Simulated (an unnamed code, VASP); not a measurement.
## SnO2: VASP beside the unnamed code

Aim: how closely do two programs agree when they are given the same cell, functional and k mesh? The cell is taken from a series of runs on this material, whose earlier steps may have relaxed, scaled, displaced or heated it; both programs get it as it stands.

Main program and level: unnamed code; plane waves, with VASP 6.6.1 beside it; LDA.

## (1) The starting structure

Symmetry: Pbcn, No. 60, orthorhombic system. The conventional cell has a = 4.925 Å, b = 5.751 Å, c = 5.247 Å, α = 90.00°, β = 90.00°, γ = 90.00°. Nearest to Sn lie 6 O at 2.07 to 2.14 Å. O has 3 Sn at 2.07 to 2.14 Å nearest. Farther neighbours and most contacts between anions are not listed.

As a file:

```xyz
12
Lattice="4.9246 0.0000 0.0000 0.0000 5.7509 0.0000 0.0000 0.0000 5.2471" Properties=species:S:1:pos:R:3 pbc="T T T"
Sn    2.4623    3.8416    3.9353
Sn    0.0000    4.7848    1.3118
Sn    2.4623    1.9093    1.3118
Sn    0.0000    0.9661    3.9353
O     3.5681    3.5014    0.4154
O     1.1058    5.1250    4.8317
O     3.8187    5.1250    3.0390
O     1.3564    3.5014    2.2081
O     3.5681    2.2495    3.0390
O     1.1058    0.6259    2.2081
O     3.8187    0.6259    0.4154
O     1.3564    2.2495    4.8317
```

## (2) VASP: single point, LDA, pair 1

With cell and atoms fixed, the geometry can't cause a difference; cores, projectors, grids and the points listed under the comparison can.

Lines of VASP's logs that name or quote its potential files are left out.

The input, INCAR:

```
SYSTEM = SnO2
PREC = Accurate
ENCUT = 600
EDIFF = 1E-06
NELM = 120
ISMEAR = -1
SIGMA = 0.02
LREAL = .FALSE.
ALGO = Normal
GGA = PW92
NBANDS = 64
LORBIT = 11
LWAVE = .FALSE.
LCHARG = .FALSE.
ISIF = 2
LASPH = .TRUE.
GGA_COMPAT = .FALSE.
EFERMI = MIDGAP
KPAR = 2
```

The input, POSCAR:

```
SnO2
1.0
    4.9245520168      0.0000000000      0.0000000000
    0.0000000000      5.7509122300      0.0000000000
    0.0000000000      0.0000000000      5.2471142500
Sn O
4 8
Direct
    0.5000000000      0.6679936756      0.7500000000
    0.0000000000      0.8320063244      0.2500000000
    0.5000000000      0.3320063244      0.2500000000
    0.0000000000      0.1679936756      0.7500000000
    0.7245560600      0.6088381429      0.0791744970
    0.2245560600      0.8911618571      0.9208255030
    0.7754439400      0.8911618571      0.5791744970
    0.2754439400      0.6088381429      0.4208255030
    0.7245560600      0.3911618571      0.5791744970
    0.2245560600      0.1088381429      0.4208255030
    0.7754439400      0.1088381429      0.0791744970
    0.2754439400      0.3911618571      0.9208255030
```

The input, KPOINTS:

```
Automatic mesh
0
Gamma
6 4 4
0 0 0
```

The projector-augmented-wave data sets are Sn_d and O (LDA family, release 64).

Started as:

```sh
> mpirun -np 2 vasp_std
```

Numbers of over 12 decimals in the logs are rounded to 6 here.

Log:

```text
[banner, memory and clock lines left out]
running    2 mpi-ranks, on    1 nodes
 distrk:  each k-point on    1 cores,    2 groups
 distr:  one band on    1 cores,    1 groups

 POSCAR found type information on POSCAR SnO
 POSCAR found :  2 types and      12 ions
|                                                                             |
|               ----> ADVICE to this user running VASP <----                  |
|                                                                             |
|     You enforced a specific xc type in the INCAR file but a different       |
|     [... a line on the potential file left out ...]
|     I HOPE YOU KNOW WHAT YOU ARE DOING!                                     |
|                                                                             |

 LDA part: xc-table for (Slater(with rela. corr.)+PW92), standard interpolation
 POSCAR, INCAR and KPOINTS ok, starting setup
 FFT: planning ... GRIDC
 FFT: planning ... GRID_SOFT
 FFT: planning ... GRID
 WAVECAR not read
 entering main loop
       N       E                     dE             d eps       ncg     rms          rms(c)
DAV:   1     0.167279043189E+04    0.16728E+04   -0.52887E+04  5328   0.279E+03
DAV:   2     0.284426924964E+03   -0.13884E+04   -0.13135E+04  4744   0.857E+02
DAV:   3    -0.635198546521E+02   -0.34795E+03   -0.33815E+03  5056   0.296E+02
DAV:   4    -0.952899323953E+02   -0.31770E+02   -0.31416E+02  5760   0.979E+01
DAV:   5    -0.962558810965E+02   -0.96595E+00   -0.96262E+00  5464   0.177E+01    0.214E+01
DAV:   6    -0.842398197908E+02    0.12016E+02   -0.42199E+01  7424   0.717E+01    0.801E+00
DAV:   7    -0.843604482003E+02   -0.12063E+00   -0.48131E+00  5184   0.907E+00    0.456E+00
DAV:   8    -0.842158003181E+02    0.14465E+00   -0.83824E-01  6592   0.555E+00    0.127E+00
DAV:   9    -0.841690308067E+02    0.46770E-01   -0.21692E-01  6976   0.436E+00    0.232E-01
DAV:  10    -0.841694235008E+02   -0.39269E-03   -0.17097E-02  6280   0.968E-01    0.112E-01
DAV:  11    -0.841693660877E+02    0.57413E-04   -0.15747E-03  7072   0.359E-01    0.319E-02
DAV:  12    -0.841693793723E+02   -0.13285E-04   -0.15441E-04  5976   0.765E-02    0.280E-02
DAV:  13    -0.841693715856E+02    0.77867E-05   -0.30366E-05  6072   0.393E-02    0.460E-03
DAV:  14    -0.841693719381E+02   -0.35252E-06   -0.39970E-06  4152   0.957E-03
   1 F= -.84169372E+02 E0= -.84169372E+02  d E =-.505665E-10
```

OUTCAR, selected parts (step 2):

```text
ion  position               nearest neighbor table
   1  0.500  0.668  0.750-   6 2.07   7 2.07   5 2.08   8 2.08   9 2.14  12 2.14   3 3.26   3 3.26
                             2 3.72   2 3.72   2 3.72   2 3.72
   2  0.000  0.832  0.250-   5 2.07   8 2.07   7 2.08   6 2.08  10 2.14  11 2.14   4 3.26   4 3.26
                             1 3.72   1 3.72   1 3.72   1 3.72
   3  0.500  0.332  0.250-  10 2.07  11 2.07   9 2.08  12 2.08   5 2.14   8 2.14   1 3.26   1 3.26
                             4 3.72   4 3.72   4 3.72   4 3.72
   4  0.000  0.168  0.750-   9 2.07  12 2.07  11 2.08  10 2.08   6 2.14   7 2.14   2 3.26   2 3.26
                             3 3.72   3 3.72   3 3.72   3 3.72
   5  0.725  0.609  0.079-   2 2.07   1 2.08   3 2.14
   6  0.225  0.891  0.921-   1 2.07   2 2.08   4 2.14
   7  0.775  0.891  0.579-   1 2.07   2 2.08   4 2.14
   8  0.275  0.609  0.421-   2 2.07   1 2.08   3 2.14
   9  0.725  0.391  0.579-   4 2.07   3 2.08   1 2.14
  10  0.225  0.109  0.421-   3 2.07   4 2.08   2 2.14
  11  0.775  0.109  0.079-   3 2.07   4 2.08   2 2.14
  12  0.275  0.391  0.921-   4 2.07   3 2.08   1 2.14

  LATTYP: Found a simple orthorhombic cell.
 ALAT       =     4.9245520168
 B/A-ratio  =     1.0655008277
 C/A-ratio  =     1.1678041394

 Subroutine GETGRP returns: Found  8 space group operations
 (whereof  2 operations were pure point group operations)

The static configuration has the point symmetry S_2 .
 The point group associated with its full space group is D_2h.

 Found     36 irreducible k-points:

   k-points           NKPTS =     36   k-points in BZ     NKDIM =     36   number of bands    NBANDS=     64

   dimension x,y,z NGX =    40 NGY =   48 NGZ =   42
   dimension x,y,z NGXF=    80 NGYF=   96 NGZF=   84

   ENCUT  =  600.0 eV  44.10 Ry    6.64 a.u.   9.84 11.49 10.48*2*pi/ulx,y,z

   NELECT =     104.0000    total number of electrons

 k-points in reciprocal lattice and weights: Automatic mesh
   0.00000000  0.00000000  0.00000000       0.010
   0.16666667  0.00000000  0.00000000       0.021
   0.33333333  0.00000000  0.00000000       0.021
   0.50000000  0.00000000  0.00000000       0.010
   0.00000000  0.25000000  0.00000000       0.021
   0.16666667  0.25000000  0.00000000       0.042
   0.33333333  0.25000000  0.00000000       0.042
   0.50000000  0.25000000  0.00000000       0.021
   0.00000000  0.50000000  0.00000000       0.010
[...]
0.33333333  0.50000000  0.50000000       0.021
   0.50000000  0.50000000  0.50000000       0.010

 average (electrostatic) potential at core
       1 -99.8382       2 -99.8382       3 -99.8382       4 -99.8382       5 -69.4137
       6 -69.4137       7 -69.4137       8 -69.4137       9 -69.4137      10 -69.4137
      11 -69.4137      12 -69.4137

 E-fermi :   5.5358

 k-point     1 :       0.0000    0.0000    0.0000
  band No.  band energies     occupation
    ...
     48       4.5464      2.00000
     49       4.5884      2.00000
     50       4.8696      2.00000
     51       5.0555      2.00000
     52       5.1128      2.00000
     53       5.9515      0.00000
     54      10.5348      0.00000
     55      10.8144      0.00000
     56      11.6037      0.00000
     57      11.7261      0.00000
    ...

 k-point     2 :       0.1667    0.0000    0.0000
  band No.  band energies     occupation
    ...
     48       4.4874      2.00000
     49       4.6228      2.00000
     50       4.6349      2.00000
     51       5.0854      2.00000
     52       5.0917      2.00000
     53       6.7180      0.00000
     54      10.0406      0.00000
     55      10.6908      0.00000
     56      11.0172      0.00000
     57      12.2959      0.00000
    ...

 k-point     3 :       0.3333    0.0000    0.0000
  band No.  band energies     occupation
    ...
     48       4.3271      2.00000
     49       4.7201      2.00000
     50       4.8202      2.00000
     51       5.0388      2.00000
     52       5.1202      2.00000
     53       7.9534      0.00000
     54       9.5760      0.00000
     55      10.1984      0.00000
     56      10.2789      0.00000
     57      12.9177      0.00000
    ...

  Total      -12.3667127     -8.4850644     -8.3593665      0.0000000      0.0000000      0.0000000
  in kB     -133.3339868    -91.4832815    -90.1280466      0.0000000      0.0000000      0.0000000
  external PRESSURE =    -104.9817717 kB  Pullay stress =       0.0000000 kB

  energy-cutoff  :      600.00
  volume of cell :      148.60
      direct lattice vectors                 reciprocal lattice vectors
     4.924552017  0.000000000  0.000000000     0.203064156  0.000000000  0.000000000
     0.000000000  5.750912230  0.000000000     0.000000000  0.173885457  0.000000000
     0.000000000  0.000000000  5.247114250     0.000000000  0.000000000  0.190580946

 POSITION                                       TOTAL-FORCE (eV/Angst)
 -----------------------------------------------------------------------------------
      2.46228      3.84157      3.93534         0.000000      0.019047      0.000000
      0.00000      4.78480      1.31178         0.000000     -0.019047      0.000000
      2.46228      1.90934      1.31178         0.000000     -0.019047      0.000000
      0.00000      0.96612      3.93534         0.000000      0.019047      0.000000
      3.56811      3.50137      0.41544         0.018075     -0.007243      0.015028
      1.10584      5.12499      4.83168         0.018075      0.007243     -0.015028
      3.81871      5.12499      3.03899        -0.018075      0.007243      0.015028
      1.35644      3.50137      2.20812        -0.018075     -0.007243     -0.015028
      3.56811      2.24954      3.03899         0.018075      0.007243      0.015028
      1.10584      0.62592      2.20812         0.018075     -0.007243     -0.015028
      3.81871      0.62592      0.41544        -0.018075     -0.007243      0.015028
      1.35644      2.24954      4.83168        -0.018075      0.007243     -0.015028
 -----------------------------------------------------------------------------------
    total drift:                                0.000000      0.000000      0.000000

  FREE ENERGIE OF THE ION-ELECTRON SYSTEM (eV)
  ---------------------------------------------------
  free  energy   TOTEN  =       -84.1693719381 eV

  energy  without entropy=      -84.1693719381  energy(sigma->0) =      -84.16937194

 total charge
# of ion       s       p       d       tot
------------------------------------------
    1        0.895   1.046  10.325  12.266
    2        0.895   1.046  10.325  12.266
    3        0.895   1.046  10.325  12.266
    4        0.895   1.046  10.325  12.266
    5        1.547   3.456   0.000   5.003
    6        1.547   3.456   0.000   5.003
    7        1.547   3.456   0.000   5.003
    8        1.547   3.456   0.000   5.003
    9        1.547   3.456   0.000   5.003
   10        1.547   3.456   0.000   5.003
   11        1.547   3.456   0.000   5.003
   12        1.547   3.456   0.000   5.003
--------------------------------------------------
tot         15.953  31.835  41.300  89.088

[... 3 further parts left out ...]
```

The run ends at a pressure of -10.50 GPa, with forces up to 0.025 eV/Å.

## (3) the unnamed code: single point, LDA, pair 1

The unnamed code runs on its PAW soft_1 files.

The same cell, functional (in two slightly different forms), mesh and smearing now go to the unnamed code, which takes its cutoff from its data sets.

The input, input.yaml:

```yaml
crystal:
  lattice:
    - [4.9245520168, 0.0, 0.0]
    - [0.0, 5.75091223, 0.0]
    - [0.0, 0.0, 5.24711425]
  atoms:
    - { symbol: Sn, position: [0.5, 0.6679936756, 0.75] }
    - { symbol: Sn, position: [0.0, 0.8320063244, 0.25] }
    - { symbol: Sn, position: [0.5, 0.3320063244, 0.25] }
    - { symbol: Sn, position: [0.0, 0.1679936756, 0.75] }
    - { symbol: O, position: [0.72455606, 0.6088381429, 0.079174497] }
    - { symbol: O, position: [0.22455606, 0.8911618571, 0.920825503] }
    - { symbol: O, position: [0.77544394, 0.8911618571, 0.579174497] }
    - { symbol: O, position: [0.27544394, 0.6088381429, 0.420825503] }
    - { symbol: O, position: [0.72455606, 0.3911618571, 0.579174497] }
    - { symbol: O, position: [0.22455606, 0.1088381429, 0.420825503] }
    - { symbol: O, position: [0.77544394, 0.1088381429, 0.079174497] }
    - { symbol: O, position: [0.27544394, 0.3911618571, 0.920825503] }
kpoints:
  mp_grid: { grid: [6, 4, 4] }
  band_path:
    path:
      - [0.0, 0.0, 0.0]
      - [0.5, 0.0, 0.0]
      - [0.5, 0.5, 0.0]
      - [0.0, 0.5, 0.0]
      - [0.0, 0.0, 0.5]
      - [0.5, 0.0, 0.5]
      - [0.5, 0.5, 0.5]
      - [0.0, 0.5, 0.5]
      - [0.4, 0.0, 0.0]
    npoints: 1
hamiltonian:
  xc: lda
  pseudopotentials: { kind: paw, paw: { folder: soft_1 }, xc_functional: pbe }
scf:
  occupations: { method: fermi_dirac, width: 0.02 }
  n_extra_bands: 8
output:
  eigenvalues: true
  forces: true
  stress: true
  write_density: true
  write_potential: true
  elf: true
  volumetric_format: npy
```

Started as:

```sh
> dft run input.yaml --threads 2 --pin off --max-ram 92160MiB --backend cuda --events-out ev --progress --plain --runs-dir out --devices 1 --max-vram 13GiB
```

Log:

```text
scf.n_extra_bands = 8 over 52 filled bands (N_el = 104.0): the run solves 60 bands
GPUs: using 1 of 1 available (devices: 1).
Engine: dft, x86_64-unknown-linux-gnu
Pseudopotentials: kind: paw
Pseudopotential: Sn, paw, valence charge 14, recommended cutoff 420 eV (normal), soft_1/Sn.paw
Pseudopotential: O, paw, valence charge 6, recommended cutoff 420 eV (normal), soft_1/O.paw
Functional definition: SPW92
  exchange = slater_x
  correlation = pw_c
device memory: the entry about to start is reckoned to put 2.6 GiB on a device that reports 31.1 GiB free (of which the cap on the GPU budget leaves the run 13.0 GiB)
GPU FFT provider: cuFFT
GPU libraries: cuBLAS 13.8.2, cuFFT 12.4.0, cuSOLVER 12.3.4
Crystal: 12 atoms, lattice volume = 148.602 Å³
Basis set: ecut = 420 eV, 2891 PW (Γ)
Bands: 60, of which v1, the nominal top of the filled ones, is band 52 counted from 1 (51 counted from 0)
Symmetry: 8 space group operations
Space group: Pbcn (ITA 60), of the structure as read, at distance tolerance 5.3e-5 Å
k-points: 36 of 96
Non-local potential: Sn, projectors of the file, l = 0: 2, l = 1: 2, l = 2: 2, l = 3: 1
Non-local potential: O, projectors of the file, l = 0: 2, l = 1: 2, l = 2: 1
PAW form: soft (Blöchl's): semilocal exchange-correlation on the pseudo side does not see the compensation charge
PAW frozen core: Sn, regenerated for the run's functional, and the local potential with it (the file was generated under x = pbe(κ = 0.804, μ = 0.219515), c = pbe(β = 0.066725))
PAW frozen core: O, regenerated for the run's functional, and the local potential with it (the file was generated under x = pbe(κ = 0.804, μ = 0.219515), c = pbe(β = 0.066725))
PAW one-centre angular grid: Sn, 590 points (default); XC on 64 Gauss nodes
PAW one-centre angular grid: O, 110 points (default); XC on 64 Gauss nodes
Initial density: superposition of atomic densities (chi_scale 0.1, normalization cell, long waves kept (reshape's long-wave potential 0.01 eV rms))
Initial wavefunctions: pseudopotential atomic-orbital guess
GPU buffer pool allocated for 51840 grid points (all kernels)
GPU transforms: local potential and band sums: pruned to the plane-wave sphere, on 36×40×36
Functional: x = slater, c = lda
SCF iter   1: F=—  HF=-27961.727716 eV  |F-HF|=—  |Δ(HF+E_count)|=         —  Δρ=6.43e-2  dr2=4.35e0  ethr=3.10e-3  ⟨swp⟩=6.2  Hψ=8792  notcnv=0
preconditioner: auto → Resta (q_TF=auto, 2.571 Å⁻¹)  ε∞=3.9  [insulator: Δε(μ)=1.196 eV  Ē_g=18.192 eV  σ=0.020 eV  W_gap=1.00  n_scr=40 (ndim 8)  ℏωp=31.1 eV  f_vac=0.002  D(μ)=0.00/eV (n_scr^D=0)  ε∞_Penn≈3.9]
SCF iter   2: F=—  HF=-27960.776491 eV  |F-HF|=—  |Δ(HF+E_count)|=   9.51e-1  Δρ=3.31e-2  dr2=8.44e-1  ethr=3.10e-3  ⟨swp⟩=2.9  Hψ=4434  notcnv=0  defer=135
SCF iter   3: F=—  HF=-27960.572217 eV  |F-HF|=—  |Δ(HF+E_count)|=   2.04e-1  Δρ=9.51e-3  dr2=1.32e-1  ethr=8.11e-4  ⟨swp⟩=3.0  Hψ=3983  notcnv=0  defer=135
SCF iter   4: F=—  HF=-27960.541432 eV  |F-HF|=—  |Δ(HF+E_count)|=   3.08e-2  Δρ=1.93e-3  dr2=3.86e-3  ethr=1.27e-4  ⟨swp⟩=2.0  Hψ=3072  notcnv=0  defer=135
SCF iter   5: F=—  HF=-27960.542473 eV  |F-HF|=—  |Δ(HF+E_count)|=   1.04e-3  Δρ=5.79e-4  dr2=4.03e-4  ethr=3.71e-6  ⟨swp⟩=2.4  Hψ=3152  notcnv=0  defer=135
SCF iter   6: F=—  HF=-27960.542177 eV  |F-HF|=—  |Δ(HF+E_count)|=   2.96e-4  Δρ=8.16e-5  dr2=9.88e-6  ethr=3.88e-7  ⟨swp⟩=2.8  Hψ=3258  notcnv=0  defer=135
SCF iter   7: F=—  HF=-27960.542605 eV  |F-HF|=—  |Δ(HF+E_count)|=   4.28e-4  Δρ=1.60e-5  dr2=4.92e-7  ethr=9.50e-9  ⟨swp⟩=2.0  Hψ=2857  notcnv=0  defer=135
SCF iter   8: F=-27960.542605 eV  HF=-27960.542605 eV  |F-HF|=5.46e-10  |Δ(HF+E_count)|=   1.58e-7  Δρ=3.21e-6  dr2=1.33e-8  ethr=9.62e-11  ⟨swp⟩=19.2  Hψ=25877  notcnv=0
SCF 1 converged in 8 iterations: F = -27960.542605 eV  dr2 = 1.33e-8
  greatest PAW one-centre occupation: 0.997 electrons in one spin orbital (limit 2), on the Sn atom at site 3 (counted from 0), in its partial waves of l = 2
device memory: the entry about to start is reckoned to put 1.7 GiB on a device that reports 31.1 GiB free (of which the cap on the GPU budget leaves the run 13.0 GiB)
NSCF: frozen V_eff on 9 k-points
SCF converged after 8 iterations
Free energy (F): -27960.542605 eV
Harris-Foulkes:  -27960.542605 eV  (|F-HF|=5.46e-10)
Internal energy: -27960.542605 eV  (E = F + TS)
E sigma→0 (E₀):  -27960.542605 eV
Fermi energy:    8.753807 eV
--- Per-component energies (eV) ---
  E_band       = -312.255786
  E_kinetic    = 2019.332889
  E_local      = -6411.979540  (includes V_loc(G=0)·N_el)
  E_nonlocal   = 1033.407051
  E_hartree    = 2883.631616
  E_xc         = -1056.112384
  E_vxc        = -1041.256238  (∫ρ·V_xc dr)
  E_paw        = -18131.611436  (= ΣΔE_a)
  E_vpaw       = -1679.032514  (= ΣTr[D̂ρ^β])
  E_aug_tail   = 0.007581  (compensation charges beyond the density's cutoff)
  E_ewald      = -8299.693315
  E_core_change = 2.474936  (= ΣΔE_core)
  E_smearing   = -0.000000  (= −TS)
  E_closure    = -0.000000  (closes the sum)
  Σ components = -27960.542605   (vs F -27960.542605, Δ=0.00e0)
--- Forces (eV/Å), atoms counted from 1 ---
  atom   1  Sn    -0.00000000    -0.00441172     0.00000000
  atom   2  Sn     0.00000000     0.00441172     0.00000000
  atom   3  Sn    -0.00000000     0.00441172     0.00000000
  atom   4  Sn     0.00000000    -0.00441172    -0.00000000
  atom   5  O      0.00032061    -0.00189763     0.00539421
  atom   6  O      0.00032061     0.00189763    -0.00539421
  atom   7  O     -0.00032061     0.00189763     0.00539421
  atom   8  O     -0.00032061    -0.00189763    -0.00539421
  atom   9  O      0.00032061     0.00189763     0.00539421
  atom  10  O      0.00032061    -0.00189763    -0.00539421
  atom  11  O     -0.00032061    -0.00189763     0.00539421
  atom  12  O     -0.00032061     0.00189763    -0.00539421
  max |Σ_I F_I| component: 2.17e-18 eV/Å
--- Stress (GPa, compression-positive) ---
      -13.972599       0.000000       0.000000
        0.000000      -9.748425       0.000000
        0.000000       0.000000      -9.849451
  P = ⅓ Tr σ = -11.1902 GPa (-111.902 kbar)
--- Band table (eV; the first three rows and the last of 36) ---
  k-point 0: bands = [... 48 lower, 7.8078, 8.0898, 8.2718, 8.3306, 9.1398, 13.7310, 14.0052, 14.8040, ... 4 higher]
  k-point 1: bands = [... 48 lower, 7.7548, 8.1169, 8.1882, 8.2356, 10.4548, 13.5539, 13.7431, 14.4141, ... 4 higher]
  k-point 2: bands = [... 48 lower, 8.0417, 8.0417, 8.1803, 8.1803, 12.2302, 12.2302, 13.8706, 13.8706, ... 4 higher]
  k-point 35: bands = [... 48 lower, 7.9193, 7.9193, 7.9193, 7.9193, 13.1415, 13.1415, 13.1415, 13.1415, ... 4 higher]
```

The job ended after 8.3 s (1 × NVIDIA H100 80GB HBM3 (shared by up to 6 runs) with 2 threads of AMD EPYC 7R13 (Zen 3), shared host; peak memory 1 GiB).

## (4) Comparison

Known differences besides the potentials themselves: the cutoff is 420 eV in the unnamed code and 600 eV in VASP; VASP's log shows a relativistic correction to its local exchange, the unnamed code's none. Total energies have different zeros and are not compared.

Compared:

```csv
quantity,unnamed code,VASP,difference
pressure (GPa),-11.19,-10.50,-0.69
gap on the k mesh (eV),0.803,0.831,-0.028
```

The largest component of a force difference here is 23 meV/Å. A gap on the mesh is an upper bound, since the band edges may lie between its points.

(Continued in part 2 of 2.)

[Lines on the potential files, build, host, timing and source positions are cut from VASP's logs without a mark.]

[Logs are printed without paths, hosts, clocks, repeated set-up lines and the standing remarks that a program may print on its own settings, such as how far it seeks lower states.]

[Hosts, paths, dates, database ids (printed as entryN), source tags and the programs' standing remarks are cut or masked in the printed files.]

[VASP runs that did not converge can be left out without a line of their own.]
